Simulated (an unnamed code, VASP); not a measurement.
# TaC: VASP beside the unnamed code, part 2 of 2

One calculation is typed for both programs; each brings its own data sets. How far apart do they land? The cell is taken from a series of runs on this material, whose earlier steps may have relaxed, scaled, displaced or heated it; both programs get it as it stands.

VASP 6.6.1 and the unnamed code.

So far: The structure; the unnamed code: zone-centre phonons, LDA.

**3. VASP: zone-centre phonons, LDA**

Level of this step: LDA; plane waves and PAW (C, Ta_pv) (VASP).

The same cell, functional (in two slightly different forms), mesh and smearing now go to VASP, with its own data sets.

Lines of VASP's logs that name or quote its potential files are left out.

File INCAR:

```
SYSTEM = TaC
PREC = Accurate
ENCUT = 600
EDIFF = 1E-08
NELM = 120
ISMEAR = 1
SIGMA = 0.2
LREAL = .FALSE.
ALGO = Normal
GGA = PW92
NBANDS = 13
LASPH = .TRUE.
LORBIT = 11
LWAVE = .FALSE.
LCHARG = .FALSE.
ISIF = 2
IBRION = 8
GGA_COMPAT = .FALSE.
KPAR = 2
```

File POSCAR:

```
TaC
1.0
    0.0000000000      2.2510220657      2.1952835942
    2.2510220657      0.0000000000      2.1952835942
    2.2510220657      2.2510220657      0.0000000000
C Ta
1 1
Direct
    0.5000000000      0.5000000000      0.5000000000
    0.0000000000      0.0000000000      0.0000000000
```

File KPOINTS:

```
Automatic mesh
0
Gamma
16 16 16
0 0 0
```

PAW data sets: C and Ta_pv (LDA family, release 64).

Launch:

```sh
$ mpirun -np 2 vasp_std
```

Numbers of over 12 decimals in the logs are rounded to 6 here.

The log of the run:

```text
[banner, memory and clock lines left out]
running    2 mpi-ranks, on    1 nodes
 distrk:  each k-point on    1 cores,    2 groups
 distr:  one band on    1 cores,    1 groups

 POSCAR found type information on POSCAR C Ta
 POSCAR found :  2 types and       2 ions
|                                                                             |
|               ----> ADVICE to this user running VASP <----                  |
|                                                                             |
|     You enforced a specific xc type in the INCAR file but a different       |
|     [... a line on the potential file left out ...]
|     I HOPE YOU KNOW WHAT YOU ARE DOING!                                     |
|                                                                             |

 LDA part: xc-table for (Slater(with rela. corr.)+PW92), standard interpolation
 POSCAR, INCAR and KPOINTS ok, starting setup
 FFT: planning ... GRIDC
 FFT: planning ... GRID_SOFT
 FFT: planning ... GRID
 WAVECAR not read
 entering main loop
       N       E                     dE             d eps       ncg     rms          rms(c)
DAV:   1     0.853809215686E+02    0.85381E+02   -0.86472E+03  9074   0.125E+03
DAV:   2    -0.246551833994E+02   -0.11004E+03   -0.10501E+03 10749   0.315E+02
DAV:   3    -0.277350975433E+02   -0.30799E+01   -0.30335E+01 11375   0.467E+01
DAV:   4    -0.277614581301E+02   -0.26361E-01   -0.26321E-01  9849   0.449E+00
DAV:   5    -0.277616422707E+02   -0.18414E-03   -0.18413E-03 11345   0.354E-01    0.241E+01
DAV:   6    -0.243489403638E+02    0.34127E+01   -0.96222E+00 10581   0.271E+01    0.872E+00
DAV:   7    -0.242943162201E+02    0.54624E-01   -0.46980E-01 10524   0.533E+00    0.574E+00
DAV:   8    -0.242613507809E+02    0.32965E-01   -0.12275E-01 10799   0.251E+00    0.104E+00
DAV:   9    -0.242557415470E+02    0.56092E-02   -0.15130E-02 10584   0.754E-01    0.126E-01
DAV:  10    -0.242557013414E+02    0.40206E-04   -0.78005E-04 11158   0.333E-01    0.470E-02
DAV:  11    -0.242556433987E+02    0.57943E-04   -0.14538E-04 10918   0.102E-01    0.826E-03
DAV:  12    -0.242556437685E+02   -0.36981E-06   -0.99665E-06 10714   0.285E-02    0.488E-03
DAV:  13    -0.242556436583E+02    0.11024E-06   -0.18496E-07 11091   0.315E-03    0.275E-03
DAV:  14    -0.242556436308E+02    0.27495E-07   -0.69403E-08 10799   0.190E-03    0.287E-04
DAV:  15    -0.242556436299E+02    0.85288E-09   -0.22409E-09  5362   0.399E-04
   1 F= -.24255644E+02 E0= -.24256159E+02  d E =0.154471E-02
 Linear response reoptimize wavefunctions to high precision
DAV:   1    -0.242556436300E+02   -0.75943E-10   -0.34074E-10  5772   0.140E-04
 Linear response DOF=           4
 Linear response progress:
  Degree of freedom:   1/  4
       N       E                     dE             d eps       ncg     rms          rms(c)
RMM:   1    -0.122883179215E+00   -0.12288E+00    0.30697E-02 35616   0.211E+00
RMM:   2    -0.118569246571E+00    0.43139E-02   -0.33128E-03 27810   0.395E-01    0.152E-01
RMM:   3    -0.118855803487E+00   -0.28656E-03   -0.86515E-04 24555   0.181E-01    0.708E-02
RMM:   4    -0.119693319188E+00   -0.83752E-03   -0.45872E-04 25841   0.126E-01    0.160E-02
RMM:   5    -0.119712612570E+00   -0.19293E-04   -0.18270E-05 28914   0.325E-02    0.317E-03
RMM:   6    -0.119719261668E+00   -0.66491E-05   -0.13635E-06 29052   0.741E-03    0.116E-03
RMM:   7    -0.119710464733E+00    0.87969E-05   -0.14294E-07 29896   0.225E-03    0.224E-04
RMM:   8    -0.119712503046E+00   -0.20383E-05   -0.49758E-08 30392   0.744E-04    0.111E-04
RMM:   9    -0.119711409398E+00    0.10936E-05    0.38145E-09 29577   0.283E-04    0.181E-05
RMM:  10    -0.119711265169E+00    0.14423E-06   -0.19867E-08 33239   0.928E-05    0.869E-06
RMM:  11    -0.119711342697E+00   -0.77527E-07   -0.89865E-09 30610   0.315E-05    0.154E-06
RMM:  12    -0.119711362148E+00   -0.19452E-07    0.59882E-10 31377   0.110E-05    0.846E-07
RMM:  13    -0.119711360840E+00    0.13088E-08   -0.36385E-09 23348   0.416E-06    0.292E-07
 first order change of Fermi-energy   0.12981E-03
 force on displaced ion       1 direction 1 : -10.525   0.000   0.000
 Linear response progress:
  Degree of freedom:   2/  4
       N       E                     dE             d eps       ncg     rms          rms(c)
RMM:   1    -0.125284617887E+00   -0.12528E+00    0.26003E-02 19710   0.221E+00
RMM:   2    -0.120194042759E+00    0.50906E-02   -0.36628E-03 15622   0.416E-01    0.161E-01
RMM:   3    -0.120475073139E+00   -0.28103E-03   -0.98038E-04 13810   0.194E-01    0.749E-02
RMM:   4    -0.121352154015E+00   -0.87708E-03   -0.49333E-04 14563   0.132E-01    0.175E-02
RMM:   5    -0.121392009291E+00   -0.39855E-04   -0.21717E-05 16018   0.357E-02    0.351E-03
RMM:   6    -0.121404514153E+00   -0.12505E-04   -0.17782E-06 16224   0.856E-03    0.145E-03
RMM:   7    -0.121395145943E+00    0.93682E-05   -0.19802E-07 16262   0.264E-03    0.250E-04
RMM:   8    -0.121397441482E+00   -0.22955E-05   -0.56130E-08 17139   0.854E-04    0.129E-04
RMM:   9    -0.121396562238E+00    0.87924E-06    0.21336E-08 16677   0.287E-04    0.150E-05
RMM:  10    -0.121396429166E+00    0.13307E-06   -0.32370E-08 18355   0.930E-05    0.795E-06
RMM:  11    -0.121396452186E+00   -0.23019E-07   -0.10905E-08 17812   0.280E-05    0.181E-06
RMM:  12    -0.121396472743E+00   -0.20557E-07    0.70075E-10 16596   0.107E-05    0.580E-07
RMM:  13    -0.121396469856E+00    0.28865E-08   -0.30986E-09 12133   0.462E-06    0.269E-07
 first order change of Fermi-energy  -0.10273E-04
 force on displaced ion       1 direction 3 :   0.000   0.000 -14.718
 Linear response progress:
  Degree of freedom:   3/  4
       N       E                     dE             d eps       ncg     rms          rms(c)
RMM:   1    -0.142003093235E+00   -0.14200E+00    0.10789E+01 16665   0.260E+01
RMM:   2    -0.170899502151E+00   -0.28896E-01   -0.30019E-02 25595   0.162E+00    0.113E-01
RMM:   3    -0.169957076717E+00    0.94243E-03   -0.13273E-03 29576   0.248E-01    0.546E-02
RMM:   4    -0.169282378541E+00    0.67470E-03   -0.21330E-04 31922   0.105E-01    0.205E-02
RMM:   5    -0.169066325938E+00    0.21605E-03   -0.22996E-05 32095   0.267E-02    0.362E-03
RMM:   6    -0.169065208163E+00    0.11178E-05   -0.39151E-06 31741   0.909E-03    0.102E-03
RMM:   7    -0.169062209674E+00    0.29985E-05   -0.20849E-06 33230   0.314E-03    0.404E-04
RMM:   8    -0.169063585480E+00   -0.13758E-05   -0.76550E-07 33022   0.136E-03    0.114E-04
RMM:   9    -0.169064612923E+00   -0.10274E-05   -0.56494E-07 32573   0.630E-04    0.503E-05
RMM:  10    -0.169065142204E+00   -0.52928E-06   -0.37389E-07 31632   0.346E-04    0.198E-05
RMM:  11    -0.169065328399E+00   -0.18620E-06   -0.20671E-07 32719   0.196E-04    0.747E-06
RMM:  12    -0.169065399179E+00   -0.70780E-07   -0.11250E-07 34834   0.105E-04    0.177E-06
RMM:  13    -0.169065390185E+00    0.89942E-08   -0.77857E-08 31720   0.615E-05    0.335E-06
 first order change of Fermi-energy   0.22199E-05
 force on displaced ion       2 direction 1 : -10.525   0.000   0.000
 Linear response progress:
  Degree of freedom:   4/  4
       N       E                     dE             d eps       ncg     rms          rms(c)
RMM:   1    -0.138257048088E+00   -0.13826E+00    0.11128E+01  9414   0.264E+01
RMM:   2    -0.168017801703E+00   -0.29761E-01   -0.29615E-02 14426   0.162E+00    0.131E-01
RMM:   3    -0.166935068727E+00    0.10827E-02   -0.13729E-03 16405   0.259E-01    0.631E-02
RMM:   4    -0.166189685624E+00    0.74538E-03   -0.26057E-04 17468   0.118E-01    0.221E-02
RMM:   5    -0.165988365978E+00    0.20132E-03   -0.30979E-05 17772   0.297E-02    0.482E-03
RMM:   6    -0.165970338967E+00    0.18027E-04    0.13532E-05 17693   0.982E-03    0.113E-03
RMM:   7    -0.165964939634E+00    0.53993E-05    0.73082E-07 18357   0.332E-03    0.414E-04
RMM:   8    -0.165966564208E+00   -0.16246E-05    0.83307E-07 18435   0.148E-03    0.135E-04
RMM:   9    -0.165967811226E+00   -0.12470E-05   -0.30460E-08 18144   0.699E-04    0.580E-05
RMM:  10    -0.165968535606E+00   -0.72438E-06    0.21909E-07 17019   0.416E-04    0.211E-05
RMM:  11    -0.165968708321E+00   -0.17272E-06   -0.65122E-08 19575   0.213E-04    0.806E-06
RMM:  12    -0.165968766813E+00   -0.58492E-07    0.81956E-10 19079   0.121E-04    0.195E-06
RMM:  13    -0.165968778082E+00   -0.11269E-07   -0.33790E-08 17553   0.727E-05    0.229E-06
RMM:  14    -0.165968734694E+00    0.43388E-07   -0.24752E-08 16704   0.504E-05    0.568E-06
RMM:  15    -0.165968790205E+00   -0.55512E-07   -0.60276E-09 16162   0.344E-05    0.307E-06
RMM:  16    -0.165968876920E+00   -0.86715E-07   -0.89211E-09 17253   0.290E-05    0.242E-06
RMM:  17    -0.165968900730E+00   -0.23810E-07   -0.60570E-09 17646   0.155E-05    0.347E-06
RMM:  18    -0.165968872126E+00    0.28603E-07   -0.42525E-09 15557   0.121E-05    0.152E-06
RMM:  19    -0.165968854626E+00    0.17500E-07   -0.23525E-09 15921   0.856E-06    0.366E-07
RMM:  20    -0.165968850599E+00    0.40276E-08   -0.18399E-09 10513   0.548E-06    0.117E-07
 first order change of Fermi-energy   0.19106E-03
 force on displaced ion       2 direction 3 :   0.000   0.000 -14.714
 Linear response finished
```

Parts of OUTCAR (step 3):

```text
ion  position               nearest neighbor table
   1  0.500  0.500  0.500-   2 2.20   2 2.20   2 2.25   2 2.25   2 2.25   2 2.25
   2  0.000  0.000  0.000-   1 2.20   1 2.20   1 2.25   1 2.25   1 2.25   1 2.25

  LATTYP: Found a body centered tetragonal cell.
 ALAT       =     3.1834259345
 C/A-ratio  =     1.3791956460

 Subroutine GETGRP returns: Found 16 space group operations
 (whereof 16 operations were pure point group operations)

The static configuration has the point symmetry D_4h.

 Found    349 irreducible k-points:

   k-points           NKPTS =    349   k-points in BZ     NKDIM =    349   number of bands    NBANDS=     13

   dimension x,y,z NGX =    28 NGY =   28 NGZ =   28
   dimension x,y,z NGXF=    56 NGYF=   56 NGZF=   56

   ENCUT  =  600.0 eV  44.10 Ry    6.64 a.u.   6.28  6.28  6.36*2*pi/ulx,y,z

   NELECT =      15.0000    total number of electrons

 k-points in reciprocal lattice and weights: Automatic mesh
   0.00000000  0.00000000  0.00000000       0.000
   0.06250000  0.00000000  0.00000000       0.002
   0.12500000  0.00000000  0.00000000       0.002
   0.18750000  0.00000000  0.00000000       0.002
   0.25000000  0.00000000  0.00000000       0.002
   0.31250000  0.00000000  0.00000000       0.002
   0.37500000  0.00000000  0.00000000       0.002
   0.43750000  0.00000000  0.00000000       0.002
   0.50000000  0.00000000  0.00000000       0.001
[...]
-0.31250000  0.18750000  0.50000000       0.001
  -0.25000000  0.25000000  0.50000000       0.000

 average (electrostatic) potential at core
       1 -50.9913       2 -35.7284

  Total       -2.1410592     -2.1410592      0.1738959      0.0000000      0.0000000      0.0000000
  in kB     -154.1910386   -154.1910386     12.5233298      0.0000000      0.0000000      0.0000000
  external PRESSURE =     -98.6195824 kB  Pullay stress =       0.0000000 kB

  energy-cutoff  :      600.00
  volume of cell :       22.25
      direct lattice vectors                 reciprocal lattice vectors
     0.000000000  2.251022066  2.195283594    -0.222121323  0.222121323  0.227761006
     2.251022066  0.000000000  2.195283594     0.222121323 -0.222121323  0.227761006
     2.251022066  2.251022066  0.000000000     0.222121323  0.222121323 -0.227761006

 POSITION                                       TOTAL-FORCE (eV/Angst)
 -----------------------------------------------------------------------------------
      2.25102      2.25102      2.19528         0.000000     -0.000000      0.000000
      0.00000      0.00000      0.00000        -0.000000      0.000000      0.000000
 -----------------------------------------------------------------------------------
    total drift:                                0.000000      0.000000      0.000000

 Eigenvectors and eigenvalues of the dynamical matrix
 ----------------------------------------------------

   1 f  =   17.870701 THz   112.284924 2PiTHz  596.102409 cm-1    73.907246 meV
             X         Y         Z           dx          dy          dz
      2.251022  2.251022  2.195284     0.000000   -0.000000   -0.968385
      0.000000  0.000000  0.000000     0.000000    0.000000    0.249462

   2 f  =   15.112386 THz    94.953922 2PiTHz  504.094940 cm-1    62.499779 meV
             X         Y         Z           dx          dy          dz
      2.251022  2.251022  2.195284     0.968377   -0.000000    0.000000
      0.000000  0.000000  0.000000    -0.249492    0.000000    0.000000

   3 f  =   15.112386 THz    94.953922 2PiTHz  504.094940 cm-1    62.499779 meV
             X         Y         Z           dx          dy          dz
      2.251022  2.251022  2.195284    -0.000000   -0.968377    0.000000
      0.000000  0.000000  0.000000     0.000000    0.249492   -0.000000

   4 f/i=    0.000001 THz     0.000004 2PiTHz    0.000020 cm-1     0.000002 meV
             X         Y         Z           dx          dy          dz
      2.251022  2.251022  2.195284     0.043900   -0.245600    0.000000
      0.000000  0.000000  0.000000     0.170393   -0.953268    0.000000

   5 f/i=    0.000001 THz     0.000004 2PiTHz    0.000021 cm-1     0.000003 meV
             X         Y         Z           dx          dy          dz
      2.251022  2.251022  2.195284     0.245600    0.043900   -0.000000
      0.000000  0.000000  0.000000     0.953268    0.170393   -0.000000

   6 f/i=    0.000558 THz     0.003504 2PiTHz    0.018602 cm-1     0.002306 meV
             X         Y         Z           dx          dy          dz
      2.251022  2.251022  2.195284     0.000000    0.000000    0.249462
      0.000000  0.000000  0.000000     0.000000    0.000000    0.968385

 ELASTIC MODULI CONTR FROM IONIC RELAXATION (kBar)
 Direction    XX          YY          ZZ          XY          YZ          ZX
 --------------------------------------------------------------------------------
 XX           0.0000      0.0000      0.0000      0.0000      0.0000      0.0000
 YY           0.0000      0.0000      0.0000      0.0000      0.0000      0.0000
 ZZ           0.0000      0.0000      0.0000      0.0000      0.0000      0.0000
 XY           0.0000      0.0000      0.0000      0.0000      0.0000      0.0000
 YZ           0.0000      0.0000      0.0000      0.0000      0.0000      0.0000
 ZX           0.0000      0.0000      0.0000      0.0000      0.0000      0.0000
 --------------------------------------------------------------------------------
```

This run has no spin polarisation. Its electron count is odd, so without a moment it is a metal by construction.

**4. Differences**

Known differences besides the potentials themselves: the data sets hold 17 valence electrons in the unnamed code (on its PAW soft_1 files) and 15 in VASP; the cutoff is 420 eV in the unnamed code and 600 eV in VASP; VASP's log shows a relativistic correction to its local exchange, the unnamed code's none. Total energies have different zeros and are not compared.

The two programs side by side:

| quantity | unnamed code | VASP | difference |
| --- | --- | --- | --- |
| optical mode 1 to 2 (cm⁻¹) | 502.9 | 504.1 | -0.23 % |
| optical mode 3 (cm⁻¹) | 595.2 | 596.1 | -0.15 % |

Modes are paired by rising frequency, not by their patterns, so a pair may set unlike modes beside each other; they are those without the splitting of longitudinal modes.

**5. Summary of results**

| Property | Result |
| --- | --- |
| r.m.s. difference of the optical zone-centre modes, each program's sorted by frequency (zone-centre phonons, LDA) | 1.1 cm⁻¹ |

The r.m.s. difference of the optical zone-centre modes, each program's sorted by frequency is 1.1 cm⁻¹ (zone-centre phonons, LDA). The data sets hold unlike numbers of valence electrons (17 in the unnamed code and 15 in VASP), so part of the differences may come from the potentials. How closely two codes agree says nothing of how well the functional describes the real material.

[Lines on the potential files, build, host, timing and source positions are cut from VASP's logs without a mark.]

[Logs are printed without paths, hosts, clocks, repeated set-up lines and the standing remarks that a program may print on its own settings, such as how far it seeks lower states.]

[Hosts, paths, dates, database ids (printed as entryN), source tags and the programs' standing remarks are cut or masked in the printed files.]

[VASP runs that did not converge can be left out without a line of their own.]
